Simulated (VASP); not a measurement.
# BPO4: NMR shieldings, part 3 of 3

What are the shielding tensors of BPO4? The cell has space group I-4. The start is a cell from a database of measured crystal structures.

VASP 6.6.1, plane waves and PAW; the level of theory is named at each step.

So far. Step 2 (Ground state): The cell has a gap of 7.24 eV on this mesh. Forces of up to 1.3 eV/Å remain in these settings, with PBE data sets under LDA.

The database entry behind the starting cell is an old determination (1934), so it need not match the best structure at ambient conditions.

### Step 3. Shielding tensors (continued)

Level of this step: chemical shifts by linear response (GIPAW), LDA; plane waves and PAW (P, O, B) (VASP).

OUTCAR, selected parts (step 3):

```text
The static configuration has the point symmetry S_4 .

 Found     78 irreducible k-points:

   k-points           NKPTS =     78   k-points in BZ     NKDIM =     78   number of bands    NBANDS=     22

   ENCUT  =  560.0 eV  41.16 Ry    6.42 a.u.   8.72  8.72  8.72*2*pi/ulx,y,z

   NELECT =      32.0000    total number of electrons

  Total       -0.6108043     -0.6108043     -0.7802098      0.0000000     -0.0000000      0.0000000
  in kB      -15.7071618    -15.7071618    -20.0635147      0.0000000     -0.0000000      0.0000000
  external PRESSURE =     -17.1592794 kB  Pullay stress =       0.0000000 kB

  energy-cutoff  :      560.00
  volume of cell :       62.30
      direct lattice vectors                 reciprocal lattice vectors
    -2.166000000  2.166000000  3.320000000     0.000000000  0.230840259  0.150602410
     2.166000000 -2.166000000  3.320000000     0.230840259  0.000000000  0.150602410
     2.166000000  2.166000000 -3.320000000     0.230840259  0.230840259  0.000000000

 POSITION                                       TOTAL-FORCE (eV/Angst)
 -----------------------------------------------------------------------------------
      0.00000      0.00000      0.00000         0.000000      0.000000     -0.000000
      3.20568      0.59782     -0.86984         0.994504     -0.027797      1.083255
      1.56818      1.03968      4.18984         0.027797      0.994504     -1.083255
     -1.03968      1.56818      2.45016        -0.994504      0.027797      1.083255
      0.59782      1.12632      0.86984        -0.027797     -0.994504     -1.083255
      0.00000      2.16600      1.66000         0.000000      0.000000     -0.000000
 -----------------------------------------------------------------------------------
    total drift:                               -0.000001     -0.000001     -0.000001

 Electric field gradients after diagonalization (V/A^2)
 (convention: |V_zz| > |V_xx| > |V_yy|)
----------------------------------------------------------------------
 ion       V_xx      V_yy      V_zz     asymmetry (V_yy - V_xx)/ V_zz
----------------------------------------------------------------------
   1       3.660     3.658    -7.318       0.000
   2     -78.560   -39.694   118.254       0.329
   3     -78.559   -39.693   118.252       0.329
   4     -78.559   -39.692   118.251       0.329
   5     -78.560   -39.693   118.253       0.329
   6       0.058     0.058    -0.116       0.005
----------------------------------------------------------------------

  ORBITAL MAGNETIC SUSCEPTIBILITY, excluding core contribution
 -------------------------------------------------------------
  Approximate magnetic susceptibility, pGv (10^-6 cm^3/mole)
     1        -37.456118         -0.346807          0.000000
     2          0.346807        -37.456118          0.000000
     3          0.000000          0.000000        -37.527771
 -------------------------------------------------------------
  Approximate magnetic susceptibility, vGv (10^-6 cm^3/mole)
     1        -35.703647          0.002300          0.000000
     2         -0.002300        -35.703647          0.000000
     3          0.000000         -0.000000        -35.905838

  CSA tensor (J. Mason, Solid State Nucl. Magn. Reson. 2, 285 (1993))
  for chemical shielding  (including the isotropic core contribution)

  BDIR labels direction of applied magnetic field (i.e. B0)
  For BDIR==1, B0 along x-axis, etc.
  Induced field listed along cartesian directions for each BDIR
 ------------------------------------------------------------------------------------------
                 EXCLUDING G=0 CONTRIBUTION              INCLUDING G=0 CONTRIBUTION
 ------------------------------------------------------------------------------------------
  ion  BDIR            X           Y           Z                X           Y           Z
          (   iso_shield        span        skew ) (   iso_shield        span        skew )
 ------------------------------------------------------------------------------------------
    1     1     298.9329    -41.4654      0.0000         307.8601    -41.3880      0.0000
          2      41.4654    298.9329     -0.0000          41.3880    307.8601     -0.0000
          3       0.0000      0.0000    312.1412           0.0000      0.0000    321.0844
          (     303.3357     13.2083      1.0000 ) (     312.2682     13.2243      1.0000 )

    2     1     169.3599    -15.8707     30.0496         178.2870    -15.7932     30.0496
          2     -19.3779    130.2755    -19.2534         -19.4554    139.2026    -19.2534
          3      24.1794    -17.5555    154.9952          24.1794    -17.5555    163.9384
          (     151.5435     79.2698      0.6248 ) (     160.4760     79.2728      0.6247 )

    3     1     130.2755     19.3779    -19.2534         139.2026     19.4554    -19.2534
          2      15.8707    169.3599    -30.0496          15.7932    178.2870    -30.0496
          3     -17.5555    -24.1794    154.9952         -17.5555    -24.1794    163.9384
          (     151.5435     79.2698      0.6248 ) (     160.4760     79.2728      0.6247 )

    4     1     169.3599    -15.8707    -30.0496         178.2870    -15.7932    -30.0496
          2     -19.3779    130.2755     19.2534         -19.4554    139.2026     19.2534
          3     -24.1794     17.5555    154.9952         -24.1794     17.5555    163.9384
          (     151.5435     79.2698      0.6248 ) (     160.4760     79.2728      0.6247 )

    5     1     130.2755     19.3779     19.2534         139.2026     19.4554     19.2534
          2      15.8707    169.3599     30.0496          15.7932    178.2870     30.0496
          3      17.5555     24.1794    154.9952          17.5555     24.1794    163.9384
          (     151.5435     79.2698      0.6248 ) (     160.4760     79.2728      0.6247 )

    6     1      88.3664      4.8735     -0.0000          97.2936      4.9509     -0.0000
          2      -4.8735     88.3664      0.0000          -4.9509     97.2936      0.0000
          3       0.0000      0.0000     91.8348           0.0000      0.0000    100.7779
          (      89.5226      3.4683      1.0000 ) (      98.4550      3.4843      1.0000 )
 ------------------------------------------------------------------------------------------

[... 4 parts as in an earlier step ...]

[... 2 further parts left out ...]
```

The atoms bear forces, and field gradients depend strongly on their positions.

Numbers from this step:

```yaml
free_energy_toten: -50.7207 eV
fermi_energy: 0.729 eV
pressure: -1.716 GPa
gap_on_the_k_mesh: 7.243 eV
least_direct_gap_on_the_k_mesh: 7.460 eV
```

Valence and core; the G = 0 term is that of a spherical sample. NMR shielding, by row:

```tsv
atom	isotropic shielding (ppm)	span (ppm)	skew	isotropic shielding without the G = 0 term (ppm)
P1	312.3	13.22	1	303.3
O2	160.5	79.27	0.6247	151.5
O3	160.5	79.27	0.6247	151.5
O4	160.5	79.27	0.6247	151.5
O5	160.5	79.27	0.6247	151.5
B6	98.45	3.484	1	89.52
```

Ordered as |Vzz| ≥ |Vxx| ≥ |Vyy|, the program's way. Electric field gradients, by row:

```tsv
atom	Vxx (V/Å²)	Vyy (V/Å²)	Vzz (V/Å²)	asymmetry
P1	3.66	3.658	-7.318	0
O2	-78.56	-39.69	118.3	0.329
O3	-78.56	-39.69	118.3	0.329
O4	-78.56	-39.69	118.3	0.329
O5	-78.56	-39.69	118.3	0.329
B6	0.058	0.058	-0.116	0.005
```

### Step 4. What came out

```json
{
  "P, isotropic shielding": "312.3 ppm",
  "O, isotropic shielding": "160.5 ppm",
  "B, isotropic shielding": "98.5 ppm"
}
```

In words: At LDA the isotropic shieldings are P 312.3 ppm; O 160.5 ppm; B 98.5 ppm. The widest tensor is that of O2, with a span (largest less smallest principal value) of 79.3 ppm. The largest field gradient is Vzz = 118 V/Å² at O2. Shifts were not obtained, since a shift is the shielding of a reference compound, computed alike, less these values. The G = 0 term is the part set by the sample's shape, taken here for a sphere. No finer mesh was run, so convergence in it isn't shown. VASP's guide advises NLSPLINE for shieldings, which this input doesn't set; the effect wasn't tested. The cell has space group I-4. The atoms weren't relaxed and carry forces of up to 1.5 eV/Å at LDA in the first shielding run, so the numbers belong to the given coordinates, and a relaxation would change them.

Wall times of the underlying runs (VASP, LDA, BPO4, 6 atoms), all on 2 MPI ranks of AMD EPYC 7R43 (Zen 3), shared host:

| run | k-mesh | cutoff | wall time |
| --- | --- | --- | --- |
| SCF | 6×6×6 | 520 eV | 35 s |
| NMR shieldings and field gradients | 8×8×8 | 560 eV | 36 min |

[Lines on the potential files, build, host, timing and source positions are cut from VASP's logs without a mark.]

[Logs are printed without paths, hosts, clocks, repeated set-up lines and the standing remarks that a program may print on its own settings, such as how far it seeks lower states.]

[Hosts, paths, dates, database ids (printed as entryN), source tags and the programs' standing remarks are cut or masked in the printed files.]
